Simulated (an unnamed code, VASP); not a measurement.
# BiClO in two plane-wave programs, part 2 of 2

Aim: how closely do two programs agree when they are given the same cell, functional and k mesh?

VASP 6.6.1 and the unnamed code.

So far. Step 2 (VASP: band structure, LDA): Spin-orbit coupling is off here; with elements this heavy it splits and shifts levels by tenths of an eV or more. At this level the cell is under a tension of 2.7 GPa, so at these settings it is away from equilibrium.

## (5) Further runs

The difference is large enough to ask for its cause, so further runs change the set-up of one program at a time, as the table lists.

```tsv
run	r.m.s. force difference (meV/Å)
as above	34
cores kept as stored, as VASP does, whose cores stay as stored	33
The unnamed code's all-electron LAPW method	33
The unnamed code's larger PAW set (cutoff 900 eV)	32
norm-conserving potentials (cutoff 1143 eV)	44
```

Wall times of the further runs, in the table's order: the unnamed code 1.5 s, the unnamed code 17 s, the unnamed code 5.6 s and the unnamed code 5.7 s, on 4 threads of Intel Xeon at 2.60GHz (Ice Lake), shared host.

## (6) the unnamed code: band structure, PBEsol

Levels along a path test the potential and the projectors away from the mesh points.

Contents of input.yaml:

```yaml
crystal:
  lattice:
    - [3.88551, 0.0, 0.0]
    - [0.0, 3.88551, 0.0]
    - [0.0, 0.0, 7.3489]
  atoms:
    - { symbol: Bi, position: [0.5, 0.0, 0.32904] }
    - { symbol: Bi, position: [0.0, 0.5, 0.67096] }
    - { symbol: Cl, position: [0.0, 0.5, 0.1472] }
    - { symbol: Cl, position: [0.5, 0.0, 0.8528] }
    - { symbol: O, position: [0.0, 0.0, 0.5] }
    - { symbol: O, position: [0.5, 0.5, 0.5] }
hamiltonian:
  xc: pbesol
  pseudopotentials: { kind: paw }
kpoints:
  mp_grid: { grid: [4, 4, 2] }
  band_path:
    path:
      - [0.0, 0.0, 0.0]
      - [0.0, 0.13333, 0.0]
      - [0.0, 0.3, 0.0]
      - [0.0, 0.46667, 0.0]
      - [0.1, 0.5, 0.0]
      - [0.26667, 0.5, 0.0]
      - [0.43333, 0.5, 0.0]
      - [0.43333, 0.43333, 0.0]
      - [0.26667, 0.26667, 0.0]
      - [0.1, 0.1, 0.0]
      - [0.0, 0.0, 0.03333]
      - [0.0, 0.0, 0.2]
      - [0.0, 0.0, 0.36667]
      - [0.0, 0.0, 0.5]
      - [0.0, 0.16667, 0.5]
      - [0.0, 0.3, 0.5]
      - [0.0, 0.4, 0.5]
      - [0.0, 0.46667, 0.5]
      - [0.1, 0.5, 0.5]
      - [0.26667, 0.5, 0.5]
      - [0.43333, 0.5, 0.5]
      - [0.43333, 0.43333, 0.5]
      - [0.26667, 0.26667, 0.5]
      - [0.1, 0.1, 0.5]
      - [0.0, 0.5, 0.03333]
      - [0.0, 0.5, 0.2]
      - [0.0, 0.5, 0.36667]
      - [0.5, 0.5, 0.0]
      - [0.5, 0.5, 0.16667]
      - [0.5, 0.5, 0.33333]
      - [0.5, 0.5, 0.5]
    npoints: 1
scf:
  occupations: { method: gaussian, width: 0.02 }
  n_extra_bands: 9
output:
  forces: true
  stress: true
  eigenvalues: true
```

The run is started by

```sh
$ dft run input.yaml --threads 4 --pin off --max-ram 9216MiB --backend cpu --events-out ev --progress --plain --runs-dir out
```

Numbers of over 12 decimals in the logs are rounded to 6 here.

The program printed:

```text
[...]
Crystal: 6 atoms, lattice volume = 110.948 Å³
Basis set: ecut = 420 eV, 2177 PW (Γ), exchange–correlation on 54×54×100 points (8 copies of the dense FFT grid, shifted against one another)
Bands: 37, of which v1, the nominal top of the filled ones, is band 28 counted from 1 (27 counted from 0)
Symmetry: 16 space group operations
[...]
k-points: 12 of 32
[...]
k-point 0: bands = [... 24 lower, 6.7396, 6.7396, 6.8138, 7.0305, 10.8402, 11.5487, 13.1009, 13.1009, ... 5 higher]
  k-point 1: bands = [... 24 lower, 7.0130, 7.0130, 7.4186, 7.4197, 10.3358, 10.7251, 13.1143, 13.1143, ... 5 higher]
  k-point 2: bands = [... 24 lower, 6.7536, 7.2628, 7.4285, 7.5112, 12.0875, 12.4539, 12.5936, 12.7984, ... 5 higher]
  k-point 11: bands = [... 24 lower, 6.3849, 6.3849, 7.1462, 7.1462, 12.2613, 12.2613, 13.8426, 13.8426, ... 5 higher]
[key lines of the parts left out:]
SCF converged after 6 iterations
Free energy (F): -27730.034892 eV
Fermi energy:    9.032886 eV
P = ⅓ Tr σ = -0.1901 GPa (-1.901 kbar)
```

Elapsed: 1.5 s, on 4 threads of Intel Xeon at 2.60GHz (Ice Lake), shared host; peak memory 0.5 GiB.

## (7) VASP: band structure, PBEsol

The same cell, functional, mesh and smearing now go to VASP, with its own data sets and cutoff.

Contents of INCAR:

```
SYSTEM = BiClO
PREC = Accurate
ENCUT = 520
EDIFF = 1E-06
NELM = 100
ISMEAR = 0
SIGMA = 0.02
LREAL = .FALSE.
ALGO = Normal
GGA = PS
NBANDS = 44
LORBIT = 11
LWAVE = .FALSE.
LCHARG = .FALSE.
KPAR = 4
NCORE = 2
```

Contents of POSCAR:

```
BiClO
1.0
    3.8855100000      0.0000000000      0.0000000000
    0.0000000000      3.8855100000      0.0000000000
    0.0000000000      0.0000000000      7.3489000000
Bi Cl O
2 2 2
Direct
    0.5000000000      0.0000000000      0.3290400000
    0.0000000000      0.5000000000      0.6709600000
    0.0000000000      0.5000000000      0.1472000000
    0.5000000000      0.0000000000      0.8528000000
    0.0000000000      0.0000000000      0.5000000000
    0.5000000000      0.5000000000      0.5000000000
```

Contents of KPOINTS:

```
Automatic mesh
0
Gamma
4 4 2
0 0 0
```

Contents of KPOINTS_OPT:

```
Line mode
16
Line-mode
Reciprocal
  0.00000000   0.00000000   0.00000000 GAMMA
  0.00000000   0.50000000   0.00000000 X

  0.00000000   0.50000000   0.00000000 X
  0.50000000   0.50000000   0.00000000 M

  0.50000000   0.50000000   0.00000000 M
  0.00000000   0.00000000   0.00000000 GAMMA

  0.00000000   0.00000000   0.00000000 GAMMA
  0.00000000   0.00000000   0.50000000 Z

  0.00000000   0.00000000   0.50000000 Z
  0.00000000   0.50000000   0.50000000 R

  0.00000000   0.50000000   0.50000000 R
  0.50000000   0.50000000   0.50000000 A

  0.50000000   0.50000000   0.50000000 A
  0.00000000   0.00000000   0.50000000 Z

  0.00000000   0.50000000   0.00000000 X
  0.00000000   0.50000000   0.50000000 R

  0.50000000   0.50000000   0.00000000 M
  0.50000000   0.50000000   0.50000000 A
```

PAW data sets: Bi_d, Cl and O (PBE family, release 64).

The run is started by

```sh
$ mpirun -np 8 vasp_std
```

The program printed:

```text
[banner, memory and clock lines left out]
running    8 mpi-ranks, on    1 nodes
[...]
[... a notice as in an earlier step ...]

 LDA part: xc-table for (Slater+PW92), standard interpolation
 POSCAR, INCAR and KPOINTS ok, starting setup
[...]
entering main loop
       N       E                     dE             d eps       ncg     rms          rms(c)
DAV:   1     0.662077179083E+03    0.66208E+03   -0.26862E+04  1056   0.147E+03
DAV:   2     0.651196595466E+02   -0.59696E+03   -0.56078E+03  1088   0.425E+02
DAV:   3    -0.298956582562E+02   -0.95015E+02   -0.91828E+02  1240   0.168E+02
DAV:   4    -0.346429021808E+02   -0.47472E+01   -0.47168E+01  1272   0.391E+01
[...]
DAV:  12    -0.308594382768E+02    0.68264E-06   -0.11575E-04  1324   0.769E-02    0.793E-03
DAV:  13    -0.308594394206E+02   -0.11438E-05   -0.16007E-05  1184   0.174E-02    0.543E-03
DAV:  14    -0.308594392399E+02    0.18064E-06   -0.15848E-06   788   0.662E-03
   1 F= -.30859439E+02 E0= -.30859439E+02  d E =-.334640E-30
 Start KPOINTS_OPT (optional k-point list driver)
k-point batch [1-12\144]
       N       E                     dE             ncg
DAV:   1     0.372968157393E+04   -0.24312E+04     1056
DAV:   2    -0.325996188134E+04   -0.69896E+04     1056
DAV:   3    -0.440179504748E+04   -0.11418E+04     1212
DAV:   4    -0.446245880452E+04   -0.60664E+02     1288
DAV:   5    -0.446443245001E+04   -0.19736E+01     1372
DAV:   6    -0.446449107707E+04   -0.58627E-01     1388
DAV:   7    -0.446449432011E+04   -0.32430E-02     1524
DAV:   8    -0.446449433705E+04   -0.16937E-04     1336
DAV:   9    -0.446449433730E+04   -0.25535E-06      820
[...]
k-point batch [133-144\144]
       N       E                     dE             ncg
DAV:   1     0.347092366167E+04   -0.21194E+05     1064
DAV:   2    -0.345381613142E+04   -0.69247E+04     1064
DAV:   3    -0.453991975110E+04   -0.10861E+04     1264
DAV:   4    -0.459073685741E+04   -0.50817E+02     1276
DAV:   5    -0.459251245858E+04   -0.17756E+01     1576
DAV:   6    -0.459253594471E+04   -0.23486E-01     1396
DAV:   7    -0.459253667057E+04   -0.72586E-03     1584
DAV:   8    -0.459253667986E+04   -0.92872E-05     1352
DAV:   9    -0.459253668006E+04   -0.19622E-06      872
```

From OUTCAR (step 7):

```text
  Total       -0.1457461     -0.1457461      0.0555904      0.0000000      0.0000000      0.0000000
  in kB       -2.1046955     -2.1046955      0.8027723      0.0000000      0.0000000      0.0000000
  external PRESSURE =      -1.1355396 kB  Pullay stress =       0.0000000 kB

 POSITION                                       TOTAL-FORCE (eV/Angst)
 -----------------------------------------------------------------------------------
      1.94276      0.00000      2.41808        -0.000000      0.000000     -0.150784
      0.00000      1.94276      4.93082         0.000000      0.000000      0.150784
      0.00000      1.94276      1.08176         0.000000      0.000000      0.071203
      1.94276      0.00000      6.26714         0.000000     -0.000000     -0.071203
      0.00000      0.00000      3.67445         0.000000      0.000000     -0.000000
      1.94276      1.94276      3.67445         0.000000     -0.000000     -0.000000
 -----------------------------------------------------------------------------------
    total drift:                                0.000000      0.000000      0.000000

  FREE ENERGIE OF THE ION-ELECTRON SYSTEM (eV)
  ---------------------------------------------------
  free  energy   TOTEN  =       -30.8594392399 eV

  energy  without entropy=      -30.8594392399  energy(sigma->0) =      -30.85943924

[... 2 parts as in an earlier step ...]

[... 1 further part left out ...]
[key lines of the parts left out:]
E-fermi :   4.7685
```

The run ends at a pressure of -0.11 GPa, with forces up to 0.15 eV/Å.

## (8) Comparison

What differs besides the data sets and the points named for the pairs above, as far as they apply: VASP leaves aspherical gradient terms in its spheres out (LASPH is not set), the unnamed code keeps them. Total energies have different zeros and are not compared.

The two programs side by side:

```tsv
quantity	unnamed code	VASP	difference
pressure (GPa)	-0.19	-0.11	-0.08
gap over the path points (eV)	2.518	2.517	+0.002
```

Forces (eV/Å; atoms numbered as in POSCAR):

```tsv
atom	unnamed code x, y, z	VASP x, y, z
Bi1	0.000, 0.000, -0.098	0.000, 0.000, -0.151
Bi2	0.000, 0.000, 0.098	0.000, 0.000, 0.151
Cl3	0.000, 0.000, 0.074	0.000, 0.000, 0.071
Cl4	0.000, 0.000, -0.074	0.000, 0.000, -0.071
O5	0.000, 0.000, 0.000	0.000, 0.000, 0.000
O6	0.000, 0.000, 0.000	0.000, 0.000, 0.000
```

Levels at points of the path, from each program's valence-band top (eV; 4 filled, then empty):

```tsv
k (reciprocal lattice)	unnamed code	VASP
0.000 0.000 0.000	-1.08 -1.08 -1.00 -0.79 3.02 3.73 5.28	-1.07 -1.07 -1.00 -0.79 3.02 3.72 5.29
0.000 0.133 0.000	-1.09 -0.75 -0.70 -0.64 3.52 4.01 4.99	-1.09 -0.75 -0.70 -0.64 3.52 4.00 4.99
0.000 0.300 0.000	-1.04 -0.57 -0.29 -0.20 4.34 4.93 4.95	-1.04 -0.56 -0.29 -0.20 4.34 4.93 4.94
0.000 0.467 0.000	-1.02 -0.85 -0.10 -0.09 4.46 4.62 5.07	-1.02 -0.85 -0.10 -0.09 4.47 4.62 5.08
0.100 0.500 0.000	-0.94 -0.94 -0.30 -0.30 4.64 4.64 5.08	-0.94 -0.94 -0.30 -0.30 4.64 4.64 5.09
0.267 0.500 0.000	-1.07 -1.07 -0.72 -0.72 4.48 4.48 5.44	-1.06 -1.06 -0.72 -0.72 4.49 4.49 5.44
0.433 0.500 0.000	-0.76 -0.76 -0.71 -0.71 4.09 4.09 5.76	-0.76 -0.76 -0.70 -0.70 4.09 4.09 5.76
0.433 0.433 0.000	-0.85 -0.83 -0.69 -0.69 4.07 4.19 5.65	-0.85 -0.83 -0.69 -0.68 4.08 4.20 5.65
0.267 0.267 0.000	-0.86 -0.73 -0.64 -0.42 3.92 5.03 5.31	-0.85 -0.73 -0.64 -0.42 3.92 5.03 5.30
0.100 0.100 0.000	-0.98 -0.76 -0.67 -0.61 3.57 4.05 4.68	-0.98 -0.76 -0.67 -0.61 3.56 4.04 4.68
```

The forces differ by 18 meV/Å r.m.s., which is 31.5 % of the r.m.s. force of 0.06 eV/Å (both taken over all components). Among the levels compared (up to four filled and three empty ones at each point), filled levels agree within 6 meV and empty ones within 15 meV. The unnamed code's pressure holds a Pulay correction of 0.26 GPa; VASP's holds none.

## (9) Looking for the cause

The difference is large enough to ask for its cause, so further runs change the set-up of one program at a time, as the table lists.

```tsv
run	r.m.s. force difference (meV/Å)
as above	18
cores kept as stored, as VASP does, whose cores stay as stored	17
The unnamed code's all-electron LAPW method	18
The unnamed code's larger PAW set (cutoff 900 eV)	16
norm-conserving potentials (cutoff 1143 eV)	21
```

Wall times of the further runs, in the table's order: the unnamed code 1.5 s, the unnamed code 17 s, the unnamed code 5.4 s and the unnamed code 6.1 s, on 4 threads of Intel Xeon at 2.60GHz (Ice Lake), shared host.

## (10) Outcome

- r.m.s. force difference (band structure, LDA): 34 meV/Å
- r.m.s. force difference (band structure, PBEsol): 18 meV/Å

In words: The r.m.s. force difference is 34 meV/Å (band structure, LDA), beyond the 12 meV/Å picked in this series as the mark of a large difference. For band structure, LDA: no further run halves the r.m.s. force difference; only the unnamed code's side was varied. The all-electron run, which needs no data set, lies 33 meV/Å from VASP, against 34 for the unnamed code's PAW result. For band structure, PBEsol: no further run halves the r.m.s. force difference; only the unnamed code's side was varied, and the unnamed code's runs with other potentials lie closer to each other than to VASP, which for this quantity points to VASP's side; this was not tested here. The all-electron run, which needs no data set, lies 18 meV/Å from VASP, against 18 for the unnamed code's PAW result. How closely two codes agree says nothing of how well the functional describes the real material.

[Lines on the potential files, build, host, timing and source positions are cut from VASP's logs without a mark.]

[Logs are printed without paths, hosts, clocks, repeated set-up lines and the standing remarks that a program may print on its own settings, such as how far it seeks lower states.]

[Hosts, paths, dates, database ids (printed as entryN), source tags and the programs' standing remarks are cut or masked in the printed files.]
